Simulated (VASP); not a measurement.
# LiHPd (P4/mmm) in VASP: further runs, part 2 of 3

VASP 6.6.1. Earlier steps stand in the parts before.

### 3 Single point, r2SCAN+D4

This run uses another cell than the first one, of 9.65 Å³/atom.

Input file POSCAR:

```
LiHPd
1.0
    2.7419020302      0.0000000000      0.0000000000
    0.0000000000      2.7419020302      0.0000000000
    0.0000000000      0.0000000000      3.8515475180
Li H Pd
1 1 1
Direct
    0.5000000000      0.5000000000      0.5000000000
    0.5000000000      0.5000000000      0.0000000000
    0.0000000000      0.0000000000      0.0000000000
```

Input file INCAR.step1:

```
ALGO     = Normal         # electronic algorithm
EDIFF    = 1E-4           # SCF threshold, eV
ENCUT    = 520            # plane-wave cutoff, eV
GGA      = PE             # functional
ISMEAR   = 1              # smearing method
LASPH    = T              # aspherical terms in the spheres
LCHARG   = F              # write CHGCAR
LREAL    = F              # projectors in reciprocal space
LWAVE    = T              # write WAVECAR
NBANDS   = 14             # bands
NELM     = 80             # most SCF steps
PREC     = Accurate       # precision mode
SIGMA    = 0.05           # smearing width, eV
```

Input file INCAR.step2:

```
ALGO     = Normal         # electronic algorithm
EDIFF    = 1E-6           # SCF threshold, eV
ENCUT    = 520            # plane-wave cutoff, eV
ISIF     = 2              # what is computed and relaxed
ISMEAR   = 1              # smearing method
ISTART   = 1            
IVDW     = 13             # dispersion correction
LASPH    = T              # aspherical terms in the spheres
LCHARG   = T              # write CHGCAR
LELF     = T              # ELF
LMIXTAU  = T            
LREAL    = F              # projectors in reciprocal space
LVHAR    = T            
LWAVE    = F              # write WAVECAR
METAGGA  = R2SCAN         # meta-GGA
NBANDS   = 14             # bands
NELM     = 80             # most SCF steps
PREC     = Accurate       # precision mode
SIGMA    = 0.05           # smearing width, eV
VDW_A1   = 0.51559235   
VDW_A2   = 5.77342911   
VDW_S6   = 1.0          
VDW_S8   = 0.6018749
```

Input file KPOINTS:

```
k-points
0
Gamma
  8 8 6
```

Potentials or basis: VASP PAW PBE potentials, release 64 (Li_sv, H, Pd).

Run with:

```sh
$ cat potpaw_PBE.64/Li_sv/POTCAR potpaw_PBE.64/H/POTCAR potpaw_PBE.64/Pd/POTCAR > POTCAR
$ cp INCAR.step1 INCAR
$ mpirun -np 1 vasp_std > vasp.out
$ cp INCAR.step2 INCAR
$ mpirun -np 1 vasp_std > vasp.out
```

OUTCAR:

```text
EDIFF = 1E-6
   ENCUT = 520
   ISIF = 2
   ISMEAR = 1
   ISTART = 1
   IVDW = 13
   LASPH = T
   LREAL = F
   METAGGA = R2SCAN
   NELM = 80
   PREC = Accurate

 ion  position               nearest neighbor table
   1  0.500  0.500  0.500-   3 2.73   3 2.73   3 2.73   3 2.73   3 2.73   3 2.73   3 2.73   3 2.73

   2  0.500  0.500  0.000-   3 1.94   3 1.94   3 1.94   3 1.94
   3  0.000  0.000  0.000-   2 1.94   2 1.94   2 1.94   2 1.94   1 2.73   1 2.73   1 2.73   1 2.73
                             1 2.73   1 2.73   1 2.73   1 2.73

  LATTYP: Found a simple tetragonal cell.
 ALAT       =     2.7419020302
 C/A-ratio  =     1.4046991744

  Lattice vectors:

 A1 = (   2.7419020302,   0.0000000000,   0.0000000000)
 A2 = (   0.0000000000,   2.7419020302,   0.0000000000)
 A3 = (   0.0000000000,   0.0000000000,   3.8515475180)

Analysis of symmetry for initial positions (statically):
=====================================================================
 Subroutine PRICEL returns:
 Original cell was already a primitive cell.

 Routine SETGRP: Setting up the symmetry group for a
 simple tetragonal supercell.

 Subroutine GETGRP returns: Found 16 space group operations
 (whereof 16 operations were pure point group operations)
 out of a pool of 16 trial point group operations.

The static configuration has the point symmetry D_4h.

Analysis of symmetry for dynamics (positions and initial velocities):
=====================================================================
 Subroutine PRICEL returns:
 Original cell was already a primitive cell.

 Routine SETGRP: Setting up the symmetry group for a
 simple tetragonal supercell.

 Subroutine GETGRP returns: Found 16 space group operations
 (whereof 16 operations were pure point group operations)
 out of a pool of 16 trial point group operations.

The dynamic configuration has the point symmetry D_4h.

 Subroutine INISYM returns: Found 16 space group operations
 (whereof 16 operations are pure point group operations),
 and found     1 'primitive' translations

----------------------------------------------------------------------------------------

                                     Primitive cell

  volume of cell :      28.9560

  direct lattice vectors                    reciprocal lattice vectors
     2.741902030  0.000000000  0.000000000     0.364710332  0.000000000  0.000000000
     0.000000000  2.741902030  0.000000000     0.000000000  0.364710332  0.000000000
     0.000000000  0.000000000  3.851547518     0.000000000  0.000000000  0.259635898

  length of vectors
     2.741902030  2.741902030  3.851547518     0.364710332  0.364710332  0.259635898

  position of ions in fractional coordinates (direct lattice)
     0.500000000  0.500000000  0.500000000
     0.500000000  0.500000000  0.000000000
     0.000000000  0.000000000  0.000000000

  ion indices of the primitive-cell ions
   primitive index   ion index
                 1           1
                 2           2
                 3           3

----------------------------------------------------------------------------------------

 KPOINTS: k-points

Automatic generation of k-mesh.
[... 49 lines left out ...]
   number of dos      NEDOS =    301   number of ions     NIONS =      3
   total plane-waves  NPLWV =  12000
   dimension x,y,z NGX =    20 NGY =   20 NGZ =   30
   dimension x,y,z NGXF=    40 NGYF=   40 NGZF=   60
   ions per type =               1   1   1
   NGX,Y,Z   is equivalent  to a cutoff of  12.13, 12.13, 12.95 a.u.
   NGXF,Y,Z  is equivalent  to a cutoff of  24.25, 24.25, 25.90 a.u.
 SYSTEM =  unknown system
   PREC   = accura    normal or accurate (medium, high low for compatibility)
   ISTART =      1    job   : 0-new  1-cont  2-samecut
   ICHARG =      0    charge: 1-file 2-atom 10-const
   ISPIN  =      1    spin polarized calculation?
   LNONCOLLINEAR =      F non collinear calculations
   LSORBIT =      F    spin-orbit coupling
   LASPH  =      T    aspherical Exc in radial PAW
   ENCUT  =  520.0 eV  38.22 Ry    6.18 a.u.   5.10  5.10  7.16*2*pi/ulx,y,z
   NELM   =     80;   NELMIN=  2; NELMDL=  0     # of ELM steps
   EDIFF  = 0.1E-05   stopping-criterion for ELM
   LREAL  =      F    real-space projection
   EDIFFG = 0.1E-04   stopping-criterion for IOM
   NSW    =      0    number of steps for IOM
   IBRION =     -1    ionic relax: 0-MD 1-quasi-New 2-CG
   NFREE  =      0    steps in history (QN), initial steepest desc. (CG)
   ISIF   =      2    stress and relaxation
   ISYM   =      2    0-nonsym 1-usesym 2-fastsym
   POTIM  = 0.5000    time-step for ionic-motion
   TEBEG  =    0.0;   TEEND  =   0.0 temperature during run
   PSTRESS=    0.0 pullay stress
   NELECT =      14.0000    total number of electrons
   NUPDOWN=      -1.0000    fix difference up-down
   EMIN   =  10.00;   EMAX   =-10.00  energy-range for DOS
   EFERMI =   0.00;   METHOD = LEGACY
   ISMEAR =     1;   SIGMA  =   0.05  broadening in eV -4-tet -1-fermi 0-gaus
   EFERMI_NEDOS =   21; number of points for ismear=-14 and -15
   IALGO  =     38    algorithm
   IMIX   =      4    mixing-type and parameters
     AMIX     =   0.40;   BMIX     =  1.00
     AMIX_MAG =   1.60;   BMIX_MAG =  1.00
  volume/ion in A,a.u.               =       9.65        65.13
  Fermi-wavevector in a.u.,A,eV,Ry     =   1.284905  2.428119 22.462970  1.650982
  Thomas-Fermi vector in A             =   2.417071
   LORBIT       =      0    0 simple, 1 ext, 2 COOP (PROOUT), +10 PAW based schemes
   METAGGA = R2SCAN    functional components
   LHFCALC =     F    Hartree Fock is set to
   AEXX    =    0.0000 exact exchange contribution
   IVDW    =    13    specifies the selected vdW correction
   LEPSILON=     F    determine dielectric tensor
   LRPA    =     F    only Hartree local field effects (RPA)
 non-spin polarized calculation
 Methfessel and Paxton  Order N= 1 SIGMA  =   0.05
  energy-cutoff  :      520.00
  volume of cell :       28.96
 maximum number of plane-waves:       794
   NGX = 11   NGY = 11   NGZ = 15

 number of electron      14.0000019 magnetization

 Free energy of the ion-electron system (eV)
  ---------------------------------------------------
  ext. energy  EPLUGINS =         0.00000000
  ---------------------------------------------------
  free energy    TOTEN  =       -30.00842740 eV

  energy without entropy =      -30.00796258  energy(sigma->0) =      -30.00827246

 E-fermi :   6.7616     XC(G=0): -11.8698

 val. band max:        6.6306252540   @ k =   0.5000   0.0000   0.5000
 cond. band min:       6.7661295121   @ k =   0.3750   0.3750   0.3333
 fundamental gap:      0.1355042581
 Fermi energy:         6.7615957563

 k-point     1 :       0.0000    0.0000    0.0000
  band No.  band energies     occupation
      1     -40.8932      2.00000
      2      -3.2748      2.00000
      3       1.5034      2.00000
      4       2.0216      2.00000
      5       4.5393      2.00000
      6       4.5393      2.00000
      7       5.0638      2.00000
      8       8.3129      0.00000
      9      12.7583      0.00000
     10      17.9603      0.00000
     11      17.9603      0.00000
     12      22.9601      0.00000
     13      23.0394      0.00000
     14      26.8975      0.00000
[... 377 lines left out ...]
      1     -40.8688      2.00000
      2       0.0608      2.00000
      3       2.0643      2.00000
      4       2.1807      2.00000
      5       3.1283      2.00000
      6       4.3959      2.00000
      7       4.5306      2.00000
      8       8.0198      0.00000
      9      13.6338      0.00000
     10      13.7751      0.00000
     11      16.6929      0.00000
     12      21.3182      0.00000
     13      22.3243      0.00000
     14      22.7748      0.00000

 [... further k-points ...]

------------------------ aborting loop because EDIFF is reached ----------------------------------------

  DFT-D4 for vdW energy calculation

  Edisp (eV):   -0.27195

  FORCE on cell =-STRESS in cart. coord.  units (eV):
  Direction    XX          YY          ZZ          XY          YZ          ZX
  --------------------------------------------------------------------------------------
  -------------------------------------------------------------------------------------
  Total       0.77069     0.77069     0.14694     0.00000     0.00000     0.00000
  in kB      42.64346    42.64346     8.13057     0.00000     0.00000     0.00000
  external pressure =       31.14 kB  Pullay stress =        0.00 kB

 VOLUME and BASIS-vectors are now :
 -----------------------------------------------------------------------------
  energy-cutoff  :      520.00
  volume of cell :       28.96
      direct lattice vectors                 reciprocal lattice vectors
     2.741902030  0.000000000  0.000000000     0.364710332  0.000000000  0.000000000
     0.000000000  2.741902030  0.000000000     0.000000000  0.364710332  0.000000000
     0.000000000  0.000000000  3.851547518     0.000000000  0.000000000  0.259635898

 POSITION                                       TOTAL-FORCE (eV/Angst)
 -----------------------------------------------------------------------------------
      1.37095      1.37095      1.92577         0.000000      0.000000      0.000000
      1.37095      1.37095      0.00000         0.000000      0.000000      0.000000
      0.00000      0.00000      0.00000         0.000000      0.000000      0.000000
 -----------------------------------------------------------------------------------
    total drift:                               -0.000000      0.000000     -0.000000

  FREE ENERGIE OF THE ION-ELECTRON SYSTEM (eV)
  ---------------------------------------------------
  free  energy   TOTEN  =       -30.2803812222 eV

  energy  without entropy=      -30.2799164078  energy(sigma->0) =      -30.28022628
```

Run time: 91 s. Hardware: 1 thread of AMD EPYC 7R43 (Zen 3), shared host; peak memory 0.12 GiB.

What came out:

```yaml
Free_energy: -30.2804 eV
Band_gap_on_the_k_mesh: zero (bands 7 and 8 overlap by 6.38 eV)
Dispersion_energy_per_atom: -0.091 eV
```

Caveat: the cutoff is under 1.25 times the usual one of these potentials, so pressure, stress and relaxed cells hold a basis-set (Pulay) error; the PAW data sets were made with another functional, which shifts forces and pressure a little.

### 4 Single point, r2SCAN+D4

This run uses another cell than the first one, of 9.85 Å³/atom.

Input file POSCAR:

```
LiHPd
1.0
    2.7608122970      0.0000000000      0.0000000000
    0.0000000000      2.7608122970      0.0000000000
    0.0000000000      0.0000000000      3.8781107541
Li H Pd
1 1 1
Direct
    0.5000000000      0.5000000000      0.5000000000
    0.5000000000      0.5000000000      0.0000000000
    0.0000000000      0.0000000000      0.0000000000
```

Input file INCAR.step1:

```
PREC = Accurate
ENCUT = 520
ISMEAR = 1
SIGMA = 0.05
LREAL = F
LASPH = T
NELM = 60
NBANDS = 14
GGA = PE
ALGO = Normal
EDIFF = 1E-4
LWAVE = T
LCHARG = F
```

Input file INCAR.step2:

```
PREC = Accurate
ENCUT = 520
EDIFF = 1E-7
ISMEAR = 1
SIGMA = 0.05
LREAL = F
LASPH = T
NELM = 60
ALGO = Normal
ISIF = 2
LWAVE = F
LCHARG = T
METAGGA = R2SCAN
LMIXTAU = T
IVDW = 13
VDW_S6 = 1.0
VDW_S8 = 0.6018749
VDW_A1 = 0.51559235
VDW_A2 = 5.77342911
LELF = T
LVHAR = T
NBANDS = 14
ISTART = 1
```

Input file KPOINTS:

```
Automatic mesh
0
Gamma
  8 8 6
```

Potentials or basis: VASP PAW PBE potentials, release 64 (Li_sv, H, Pd).

Run with:

```sh
$ cat potpaw_PBE.64/Li_sv/POTCAR potpaw_PBE.64/H/POTCAR potpaw_PBE.64/Pd/POTCAR > POTCAR
$ cp INCAR.step1 INCAR
$ mpirun -np 1 vasp_std > vasp.out
$ cp INCAR.step2 INCAR
$ mpirun -np 1 vasp_std > vasp.out
```

OUTCAR:

```text
PREC = Accurate
   ENCUT = 520
   EDIFF = 1E-7
   ISMEAR = 1
   LREAL = F
   LASPH = T
   NELM = 60
   ISIF = 2
   METAGGA = R2SCAN
   IVDW = 13
   ISTART = 1

 ion  position               nearest neighbor table
   1  0.500  0.500  0.500-   3 2.75   3 2.75   3 2.75   3 2.75   3 2.75   3 2.75   3 2.75   3 2.75

   2  0.500  0.500  0.000-   3 1.95   3 1.95   3 1.95   3 1.95
   3  0.000  0.000  0.000-   2 1.95   2 1.95   2 1.95   2 1.95   1 2.75   1 2.75   1 2.75   1 2.75
                             1 2.75   1 2.75   1 2.75   1 2.75

  LATTYP: Found a simple tetragonal cell.
 ALAT       =     2.7608122970
 C/A-ratio  =     1.4046991743

  Lattice vectors:

 A1 = (   2.7608122970,   0.0000000000,   0.0000000000)
 A2 = (   0.0000000000,   2.7608122970,   0.0000000000)
 A3 = (   0.0000000000,   0.0000000000,   3.8781107541)

Analysis of symmetry for initial positions (statically):
=====================================================================
 Subroutine PRICEL returns:
 Original cell was already a primitive cell.

 Routine SETGRP: Setting up the symmetry group for a
 simple tetragonal supercell.

 Subroutine GETGRP returns: Found 16 space group operations
 (whereof 16 operations were pure point group operations)
 out of a pool of 16 trial point group operations.

The static configuration has the point symmetry D_4h.

Analysis of symmetry for dynamics (positions and initial velocities):
=====================================================================
 Subroutine PRICEL returns:
 Original cell was already a primitive cell.

 Routine SETGRP: Setting up the symmetry group for a
 simple tetragonal supercell.

 Subroutine GETGRP returns: Found 16 space group operations
 (whereof 16 operations were pure point group operations)
 out of a pool of 16 trial point group operations.

The dynamic configuration has the point symmetry D_4h.

 Subroutine INISYM returns: Found 16 space group operations
 (whereof 16 operations are pure point group operations),
 and found     1 'primitive' translations

[... 127 lines left out ...]
 non-spin polarized calculation
 Methfessel and Paxton  Order N= 1 SIGMA  =   0.05
  energy-cutoff  :      520.00
  volume of cell :       29.56
 maximum number of plane-waves:       814
 NGX is ok and might be reduce to    24
   NGX = 11   NGY = 11   NGZ = 15

 number of electron      14.0000007 magnetization

 Free energy of the ion-electron system (eV)
  ---------------------------------------------------
  ext. energy  EPLUGINS =         0.00000000
  ---------------------------------------------------
  free energy    TOTEN  =       -30.01986991 eV

  energy without entropy =      -30.01942857  energy(sigma->0) =      -30.01972280

 E-fermi :   6.5281     XC(G=0): -11.7563

 val. band max:        6.4500042735   @ k =   0.5000   0.0000   0.5000
 cond. band min:       6.5331555012   @ k =   0.3750   0.3750   0.3333
 fundamental gap:      0.0831512276
 Fermi energy:         6.5281284863

 k-point     1 :       0.0000    0.0000    0.0000
  band No.  band energies     occupation
      1     -41.1048      2.00000
      2      -3.3451      2.00000
      3       1.4055      2.00000
      4       1.8921      2.00000
      5       4.3434      2.00000
      6       4.3434      2.00000
      7       4.8502      2.00000
      8       8.1069      0.00000
      9      12.4057      0.00000
     10      17.6193      0.00000
     11      17.6193      0.00000
     12      22.4107      0.00000
     13      22.6353      0.00000
     14      26.5486      0.00000
[... 377 lines left out ...]
      1     -41.0822      2.00000
      2      -0.0526      2.00000
      3       1.9412      2.00000
      4       2.0611      2.00000
      5       2.9809      2.00000
      6       4.2056      2.00000
      7       4.3366      2.00000
      8       7.7512      0.00000
      9      13.3040      0.00000
     10      13.4534      0.00000
     11      16.3525      0.00000
     12      20.8798      0.00000
     13      21.8796      0.00000
     14      22.3548      0.00000

 [... further k-points ...]

------------------------ aborting loop because EDIFF is reached ----------------------------------------

  DFT-D4 for vdW energy calculation

  Edisp (eV):   -0.26721

  FORCE on cell =-STRESS in cart. coord.  units (eV):
  Direction    XX          YY          ZZ          XY          YZ          ZX
  --------------------------------------------------------------------------------------
  -------------------------------------------------------------------------------------
  Total       0.27257     0.27257    -0.12720     0.00000     0.00000     0.00000
  in kB      14.77375    14.77375    -6.89434     0.00000     0.00000     0.00000
  external pressure =        7.55 kB  Pullay stress =        0.00 kB

 VOLUME and BASIS-vectors are now :
 -----------------------------------------------------------------------------
  energy-cutoff  :      520.00
  volume of cell :       29.56
      direct lattice vectors                 reciprocal lattice vectors
     2.760812297  0.000000000  0.000000000     0.362212238  0.000000000  0.000000000
     0.000000000  2.760812297  0.000000000     0.000000000  0.362212238  0.000000000
     0.000000000  0.000000000  3.878110754     0.000000000  0.000000000  0.257857514

 POSITION                                       TOTAL-FORCE (eV/Angst)
 -----------------------------------------------------------------------------------
      1.38041      1.38041      1.93906         0.000000      0.000000      0.000000
      1.38041      1.38041      0.00000         0.000000      0.000000      0.000000
      0.00000      0.00000      0.00000         0.000000      0.000000      0.000000
 -----------------------------------------------------------------------------------
    total drift:                                0.000000      0.000000      0.000000

  FREE ENERGIE OF THE ION-ELECTRON SYSTEM (eV)
  ---------------------------------------------------
  free  energy   TOTEN  =       -30.2870763510 eV

  energy  without entropy=      -30.2866350085  energy(sigma->0) =      -30.28692924
```

OSZICAR.step1:

```text
N       E                     dE             d eps       ncg     rms          rms(c)
DAV:   1     0.627253320466E+02    0.62725E+02   -0.64278E+03  1680   0.100E+03
DAV:   2    -0.825113302066E+01   -0.70976E+02   -0.65965E+02  2058   0.219E+02
DAV:   3    -0.122660293004E+02   -0.40149E+01   -0.39681E+01  2940   0.395E+01
DAV:   4    -0.123443763158E+02   -0.78347E-01   -0.77224E-01  1940   0.527E+00
DAV:   5    -0.123451979066E+02   -0.82159E-03   -0.82158E-03  2264   0.452E-01    0.815E+00
DAV:   6    -0.118229295718E+02    0.52227E+00   -0.39470E+00  1896   0.144E+01    0.354E+00
DAV:   7    -0.117240957148E+02    0.98834E-01   -0.39893E-01  1818   0.478E+00    0.193E+00
DAV:   8    -0.117090437671E+02    0.15052E-01   -0.14253E-02  2322   0.784E-01    0.384E-01
DAV:   9    -0.117085384729E+02    0.50529E-03   -0.30511E-03  1920   0.388E-01    0.105E-01
DAV:  10    -0.117084917138E+02    0.46759E-04   -0.19386E-04  1906   0.957E-02
   1 F= -.11708492E+02 E0= -.11708333E+02  d E =-.475739E-03
```

Wall time 2 min (1 thread of AMD EPYC 7R43 (Zen 3), shared host); peak memory 0.14 GiB.

Results:

| Property | Result |
| --- | --- |
| Free energy | -30.2871 eV |
| Band gap on the k mesh | zero (bands 7 and 8 overlap by 6.32 eV) |
| Dispersion energy per atom | -0.089 eV |

Caveat: the cutoff is under 1.25 times the usual one of these potentials, so pressure, stress and relaxed cells hold a basis-set (Pulay) error; the PAW data sets were made with another functional, which shifts forces and pressure a little.

[end of part 2 of 3]
